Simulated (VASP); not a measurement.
# CdPd (P4/mmm) in VASP: a series of runs

The runs below take CdPd through electric field gradients, single point, with PBEsol.

Everything below comes from runs of VASP 6.6.1. Logs are shortened: lines on timing, memory, paths and dates and some standing lists are left out, and cuts for length are marked.

### Step 1. The cell of the first run

It takes space group P4/mmm (No. 123, tetragonal). The conventional cell has a = 3.028 Å, b = 3.028 Å, c = 3.631 Å, α = 90.00°, β = 90.00°, γ = 90.00°. Within 3.7 Å of Cd (site symmetry 4/mmm) lie 8 Pd at 2.81 Å and 6 Cd at 3.03 to 3.63 Å. Pd (site symmetry 4/mmm) has 8 Cd at 2.81 Å and 6 Pd at 3.03 to 3.63 Å within 3.7 Å.

### Step 2. Electric field gradients, PBEsol

File INCAR:

```
PREC     = Accurate       # precision mode
ENCUT    = 520            # plane-wave cutoff, eV
EDIFF    = 1E-8           # SCF threshold, eV
ISMEAR   = -1             # smearing method
SIGMA    = 0.05           # smearing width, eV
LREAL    = F              # projectors in reciprocal space
LASPH    = T              # aspherical terms in the spheres
NELM     = 100            # most SCF steps
ALGO     = Normal         # electronic algorithm
ISIF     = 2              # what is computed and relaxed
LWAVE    = F              # write WAVECAR
LCHARG   = F              # write CHGCAR
GGA      = PS             # functional
LEFG     = T            
NBANDS   = 18             # bands
```

File KPOINTS:

```
Automatic mesh
0
Gamma
  11 11 9
```

File POSCAR:

```
CdPd
1.0
    3.0276000000      0.0000000000      0.0000000000
    0.0000000000      3.0276000000      0.0000000000
    0.0000000000      0.0000000000      3.6310000000
Cd Pd
1 1
Direct
    0.0000000000      0.0000000000      0.0000000000
    0.5000000000      0.5000000000      0.5000000000
```

Potentials or basis: VASP PAW PBE potentials, release 64 (Cd, Pd).

The run is started by

```sh
> cat potpaw_PBE.64/Cd/POTCAR potpaw_PBE.64/Pd/POTCAR > POTCAR
> mpirun -np 1 vasp_std > vasp.out
```

OUTCAR:

```text
PREC = Accurate
   ENCUT = 520
   EDIFF = 1E-8
   ISMEAR = -1
   LREAL = F
   LASPH = T
   NELM = 100
   ISIF = 2
   GGA = PS

 ion  position               nearest neighbor table
   1  0.000  0.000  0.000-   2 2.81   2 2.81   2 2.81   2 2.81   2 2.81   2 2.81   2 2.81   2 2.81

   2  0.500  0.500  0.500-   1 2.81   1 2.81   1 2.81   1 2.81   1 2.81   1 2.81   1 2.81   1 2.81

  LATTYP: Found a simple tetragonal cell.
 ALAT       =     3.0276000000
 C/A-ratio  =     1.1992997754

  Lattice vectors:

 A1 = (   3.0276000000,   0.0000000000,   0.0000000000)
 A2 = (   0.0000000000,   3.0276000000,   0.0000000000)
 A3 = (   0.0000000000,   0.0000000000,   3.6310000000)

Analysis of symmetry for initial positions (statically):
=====================================================================
 Subroutine PRICEL returns:
 Original cell was already a primitive cell.

 Routine SETGRP: Setting up the symmetry group for a
 simple tetragonal supercell.

 Subroutine GETGRP returns: Found 16 space group operations
 (whereof 16 operations were pure point group operations)
 out of a pool of 16 trial point group operations.

The static configuration has the point symmetry D_4h.

Analysis of symmetry for dynamics (positions and initial velocities):
=====================================================================
 Subroutine PRICEL returns:
 Original cell was already a primitive cell.

 Routine SETGRP: Setting up the symmetry group for a
 simple tetragonal supercell.

 Subroutine GETGRP returns: Found 16 space group operations
 (whereof 16 operations were pure point group operations)
 out of a pool of 16 trial point group operations.

The dynamic configuration has the point symmetry D_4h.

 Subroutine INISYM returns: Found 16 space group operations
 (whereof 16 operations are pure point group operations),
 and found     1 'primitive' translations

----------------------------------------------------------------------------------------

                                     Primitive cell

  volume of cell :      33.2831

  direct lattice vectors                    reciprocal lattice vectors
[... 120 lines left out ...]
  volume of cell :       33.28
 maximum number of plane-waves:       908
 NGX is ok and might be reduce to    24
   NGX = 11   NGY = 11   NGZ = 13

 number of electron      21.9999995 magnetization

 Free energy of the ion-electron system (eV)
  ---------------------------------------------------
  ext. energy  EPLUGINS =         0.00000000
  ---------------------------------------------------
  free energy    TOTEN  =        -7.99379138 eV

  energy without entropy =       -7.99056646  energy(sigma->0) =       -7.99217892

 E-fermi :   6.2258     XC(G=0): -12.6371

 val. band max:        6.2252758574   @ k =   0.4545   0.0000   0.3333
 cond. band min:       6.3579357228   @ k =   0.1818   0.0909   0.3333
 fundamental gap:      0.1326598653
 Fermi energy:         6.2257735236

 k-point     1 :       0.0000    0.0000    0.0000
  band No.  band energies     occupation
      1      -3.1376      2.00000
      2      -2.9804      2.00000
      3      -2.4297      2.00000
      4      -2.0799      2.00000
      5      -2.0799      2.00000
      6      -1.8326      2.00000
[... 481 lines left out ...]
      5      -1.9320      2.00000
      6      -1.6219      2.00000
[... 10 lines left out ...]
     17      21.5084      0.00000
     18      23.3483      0.00000

 [... further k-points ...]

------------------------ aborting loop because EDIFF is reached ----------------------------------------

  FORCE on cell =-STRESS in cart. coord.  units (eV):
  Direction    XX          YY          ZZ          XY          YZ          ZX
  --------------------------------------------------------------------------------------
  -------------------------------------------------------------------------------------
  Total       -0.1698440     -0.1698440      0.0183294      0.0000000     -0.0000000      0.0000000
  in kB       -8.1759393     -8.1759393      0.8823413      0.0000000     -0.0000000      0.0000000
  external PRESSURE =      -5.1565125 kB  Pullay stress =       0.0000000 kB

 VOLUME and BASIS-vectors are now :
 -----------------------------------------------------------------------------
  energy-cutoff  :      520.00
  volume of cell :       33.28
      direct lattice vectors                 reciprocal lattice vectors
     3.027600000  0.000000000  0.000000000     0.330294623  0.000000000  0.000000000
     0.000000000  3.027600000  0.000000000     0.000000000  0.330294623  0.000000000
     0.000000000  0.000000000  3.631000000     0.000000000  0.000000000  0.275406224

 POSITION                                       TOTAL-FORCE (eV/Angst)
 -----------------------------------------------------------------------------------
      0.00000      0.00000      0.00000         0.000000      0.000000      0.000000
      1.51380      1.51380      1.81550         0.000000      0.000000      0.000000
 -----------------------------------------------------------------------------------
    total drift:                                0.000000      0.000000     -0.000000

  FREE ENERGIE OF THE ION-ELECTRON SYSTEM (eV)
  ---------------------------------------------------
  free  energy   TOTEN  =        -7.9937913845 eV

  energy  without entropy=       -7.9905664583  energy(sigma->0) =       -7.99217892

 Electric field gradients (V/A^2)
---------------------------------------------------------------------
 ion       V_xx      V_yy      V_zz      V_xy      V_xz      V_yz
---------------------------------------------------------------------
   1      16.474    16.474   -32.949     0.000    -0.000     0.000
   2     -13.309   -13.309    26.618     0.000     0.000    -0.000
---------------------------------------------------------------------

 Electric field gradients after diagonalization (V/A^2)
 (convention: |V_zz| > |V_xx| > |V_yy|)
----------------------------------------------------------------------
 ion       V_xx      V_yy      V_zz     asymmetry (V_yy - V_xx)/ V_zz
----------------------------------------------------------------------
   1      16.474    16.474   -32.949       0.000
   2     -13.309   -13.309    26.618       0.000
----------------------------------------------------------------------

           NMR quadrupolar parameters

 Cq : quadrupolar parameter    Cq=e*Q*V_zz/h
 eta: asymmetry parameters     (V_yy - V_xx)/ V_zz
 Q  : nuclear electric quadrupole moment in mb (millibarn)
----------------------------------------------------------------------
 ion       Cq(MHz)       eta       Q (mb)
----------------------------------------------------------------------
   1      -0.080       0.000       1.000
   2       0.064       0.000       1.000
----------------------------------------------------------------------
```

stdout:

```text
POSCAR found type information on POSCAR CdPd
 POSCAR found :  2 types and       2 ions
 scaLAPACK will be used
 -----------------------------------------------------------------------------
|                                                                             |
|                                                                             |
|     You enforced a specific xc type in the INCAR file but a different       |
|     I HOPE YOU KNOW WHAT YOU ARE DOING!                                     |
|                                                                             |
 -----------------------------------------------------------------------------

 LDA part: xc-table for (Slater+PW92), standard interpolation
 POSCAR, INCAR and KPOINTS ok, starting setup
 FFT: planning ... GRIDC
 FFT: planning ... GRID_SOFT
 FFT: planning ... GRID
 WAVECAR not read
 entering main loop
ion   1

ion   2
```

Wall time 36 s (1 thread of AMD EPYC 7R13 (Zen 3), shared host); peak memory 0.16 GiB.

Results:

```
Free energy                             : -7.9938 eV
Pressure                                : -0.5 GPa
Band gap on the k mesh                  : zero (bands 11 and 12 overlap by 5.02 eV)
Largest electric field gradient by atom : Cd -32.9; Pd +26.6 V/Å²
```

Levels at points of the mesh, in eV from the Fermi level:
```tsv
k point	band 8	band 9	band 10	band 11	band 12	band 13	band 14	band 15
(0.00, 0.00, 0.00)	-3.14	-1.72	-1.72	-1.44	3.09	8.17	8.17	9.27
```

Electric field gradients, principal values (V/Å²):
| atom | least | middle | greatest (by size) |
| --- | --- | --- | --- |
| 1 Cd | 16.474 | 16.474 | -32.949 |
| 2 Pd | -13.309 | -13.309 | 26.618 |

Caveat: without QUAD_EFG the Cq values of the log hold for a quadrupole moment of 1 mb, not for the nuclei; the PAW data sets were made with another functional, which shifts forces and pressure a little.

### Step 3. Electric field gradients, PBEsol

File INCAR:

```
SYSTEM = CdPd
ALGO = Normal
EDIFF = 1E-8
ENCUT = 520
GGA = PS
ISIF = 2
ISMEAR = -1
LASPH = .True.
LCHARG = .False.
LEFG = .True.
LREAL = .False.
LWAVE = .False.
NBANDS = 18
NELM = 60
PREC = Accurate
SIGMA = 0.05
```

File KPOINTS:

```
k-points
0
Gamma
  11 11 9
  0 0 0
```

POSCAR is that of step 2.

Potentials or basis: VASP PAW PBE potentials, release 64 (Cd, Pd).

The run is started by

```sh
> cat potpaw_PBE.64/Cd/POTCAR potpaw_PBE.64/Pd/POTCAR > POTCAR
> mpirun -np 1 vasp_std > vasp.out
```

OUTCAR:

```text
SYSTEM = CdPd
   EDIFF = 1E-8
   ENCUT = 520
   GGA = PS
   ISIF = 2
   ISMEAR = -1
   LASPH = .True.
   LREAL = .False.
   NELM = 60
   PREC = Accurate

 ion  position               nearest neighbor table
   1  0.000  0.000  0.000-   2 2.81   2 2.81   2 2.81   2 2.81   2 2.81   2 2.81   2 2.81   2 2.81

   2  0.500  0.500  0.500-   1 2.81   1 2.81   1 2.81   1 2.81   1 2.81   1 2.81   1 2.81   1 2.81

  LATTYP: Found a simple tetragonal cell.
 ALAT       =     3.0276000000
 C/A-ratio  =     1.1992997754

  Lattice vectors:

 A1 = (   3.0276000000,   0.0000000000,   0.0000000000)
[... 718 lines left out ...]
  free  energy   TOTEN  =        -7.9937913845 eV

  energy  without entropy=       -7.9905664583  energy(sigma->0) =       -7.99217892

 Electric field gradients (V/A^2)
---------------------------------------------------------------------
 ion       V_xx      V_yy      V_zz      V_xy      V_xz      V_yz
---------------------------------------------------------------------
   1      16.474    16.474   -32.949     0.000    -0.000     0.000
   2     -13.309   -13.309    26.618     0.000     0.000    -0.000
---------------------------------------------------------------------

 Electric field gradients after diagonalization (V/A^2)
 (convention: |V_zz| > |V_xx| > |V_yy|)
----------------------------------------------------------------------
 ion       V_xx      V_yy      V_zz     asymmetry (V_yy - V_xx)/ V_zz
----------------------------------------------------------------------
   1      16.474    16.474   -32.949       0.000
   2     -13.309   -13.309    26.618       0.000
----------------------------------------------------------------------

           NMR quadrupolar parameters

 Cq : quadrupolar parameter    Cq=e*Q*V_zz/h
 eta: asymmetry parameters     (V_yy - V_xx)/ V_zz
 Q  : nuclear electric quadrupole moment in mb (millibarn)
----------------------------------------------------------------------
 ion       Cq(MHz)       eta       Q (mb)
----------------------------------------------------------------------
   1      -0.080       0.000       1.000
   2       0.064       0.000       1.000
----------------------------------------------------------------------
```

OSZICAR:

```text
N       E                     dE             d eps       ncg     rms          rms(c)
DAV:   1     0.146100332811E+03    0.14610E+03   -0.12127E+04  3892   0.124E+03
DAV:   2    -0.512515580350E+01   -0.15123E+03   -0.14391E+03  3884   0.303E+02
DAV:   3    -0.831488410715E+01   -0.31897E+01   -0.31806E+01  4370   0.505E+01
DAV:   4    -0.832803510443E+01   -0.13151E-01   -0.13150E-01  4192   0.291E+00
DAV:   5    -0.832818992920E+01   -0.15482E-03   -0.15482E-03  4166   0.355E-01    0.771E+00
DAV:   6    -0.803494644669E+01    0.29324E+00   -0.51943E-01  4410   0.103E+01    0.524E+00
DAV:   7    -0.799857337724E+01    0.36373E-01   -0.63653E-02  4106   0.279E+00    0.250E+00
DAV:   8    -0.799427970027E+01    0.42937E-02   -0.19387E-02  4102   0.166E+00    0.359E-01
DAV:   9    -0.799378445938E+01    0.49524E-03   -0.19099E-03  3986   0.407E-01    0.864E-02
DAV:  10    -0.799378777381E+01   -0.33144E-05   -0.74799E-05  4000   0.766E-02    0.245E-02
DAV:  11    -0.799379169083E+01   -0.39170E-05   -0.94369E-06  4278   0.324E-02    0.649E-03
DAV:  12    -0.799379145235E+01    0.23848E-06   -0.55635E-07  3956   0.577E-03    0.308E-03
DAV:  13    -0.799379140584E+01    0.46512E-07   -0.24226E-08  4258   0.149E-03    0.417E-04
DAV:  14    -0.799379139225E+01    0.13586E-07   -0.72256E-10  2020   0.274E-04    0.903E-05
DAV:  15    -0.799379138450E+01    0.77544E-08   -0.92223E-11  1948   0.907E-05
   1 F= -.79937914E+01 E0= -.79921789E+01  d E =-.322493E-02
```

stdout:

```text
POSCAR found type information on POSCAR CdPd
 POSCAR found :  2 types and       2 ions
 scaLAPACK will be used
 -----------------------------------------------------------------------------
|                                                                             |
|                                                                             |
|     You enforced a specific xc type in the INCAR file but a different       |
|     I HOPE YOU KNOW WHAT YOU ARE DOING!                                     |
|                                                                             |
 -----------------------------------------------------------------------------

 LDA part: xc-table for (Slater+PW92), standard interpolation
 POSCAR, INCAR and KPOINTS ok, starting setup
 FFT: planning ... GRIDC
 FFT: planning ... GRID_SOFT
 FFT: planning ... GRID
 WAVECAR not read
 entering main loop
ion   1

ion   2
```

Run time: 36 s. Hardware: 1 thread of AMD EPYC 7R13 (Zen 3), shared host; peak memory 0.16 GiB.

Results:

```yaml
Free_energy: -7.9938 eV
Pressure: -0.5 GPa
Band_gap_on_the_k_mesh: zero (bands 11 and 12 overlap by 5.02 eV)
Largest_electric_field_gradient_by_atom: Cd -32.9; Pd +26.6 V/Å²
```

Levels at points of the mesh, in eV from the Fermi level:
```
           k point  band 8  band 9  band 10  band 11  band 12  band 13  band 14  band 15
(0.00, 0.00, 0.00)   -3.14   -1.72    -1.72    -1.44     3.09     8.17     8.17     9.27
```

Electric field gradients, principal values (V/Å²):
| atom | least | middle | greatest (by size) |
| --- | --- | --- | --- |
| 1 Cd | 16.474 | 16.474 | -32.949 |
| 2 Pd | -13.309 | -13.309 | 26.618 |

Caveat: without QUAD_EFG the Cq values of the log hold for a quadrupole moment of 1 mb, not for the nuclei; the PAW data sets were made with another functional, which shifts forces and pressure a little.

### Step 4. Single point, PBEsol

POSCAR is that of step 3.

File INCAR.step1:

```
ALGO = Normal
EDIFF = 1E-7
ENCUT = 520
GGA = PS
ISIF = 2
ISMEAR = -1
LASPH = True
LCHARG = True
LMAXMIX = 4
LREAL = False
LWAVE = False
NBANDS = 18
NELM = 80
PREC = Accurate
SIGMA = 0.05
```

File KPOINTS.step1:

```
k-points
0
Gamma
  11 11 9
```

File INCAR.step2:

```
ALGO = Normal
EDIFF = 1E-7
ENCUT = 520
GGA = PS
ICHARG = 11
ISIF = 2
ISMEAR = -5
LASPH = True
LCHARG = False
LMAXMIX = 4
LORBIT = 11
LREAL = False
LWAVE = False
NBANDS = 18
NEDOS = 1001
NELM = 80
PREC = Accurate
SIGMA = 0.05
```

File KPOINTS.step2:

```
k-points
0
Gamma
  17 17 14
```

The run is started by

```sh
> cat potpaw_PBE.64/Cd/POTCAR potpaw_PBE.64/Pd/POTCAR > POTCAR
> cp INCAR.step1 INCAR
> cp KPOINTS.step1 KPOINTS
> mpirun -np 1 vasp_std > vasp.out
> cp INCAR.step2 INCAR
> cp KPOINTS.step2 KPOINTS
> mpirun -np 1 vasp_std > vasp.out
```

It took 91 s on 1 thread of AMD EPYC 7R13 (Zen 3), shared host; peak memory 0.3 GiB.

It converged, with:

| Item | Value |
| --- | --- |
| Valence electrons inside the program's atomic spheres | Cd 10.39; Pd 9.42 |

Levels at points of the mesh, in eV from the Fermi level:
```tsv
k point	band 9	band 10	band 11	band 12	band 13	band 14
(0.00, 0.00, 0.00)	-1.75	-1.75	-1.47	3.06	8.14	8.14
(0.00, 0.00, 0.50)	-2.43	-2.43	-1.73	-1.57	12.91	12.91
```

Caveat: the PAW data sets were made with another functional, which shifts forces and pressure a little; tetrahedron occupations give inexact forces and stress in metals.
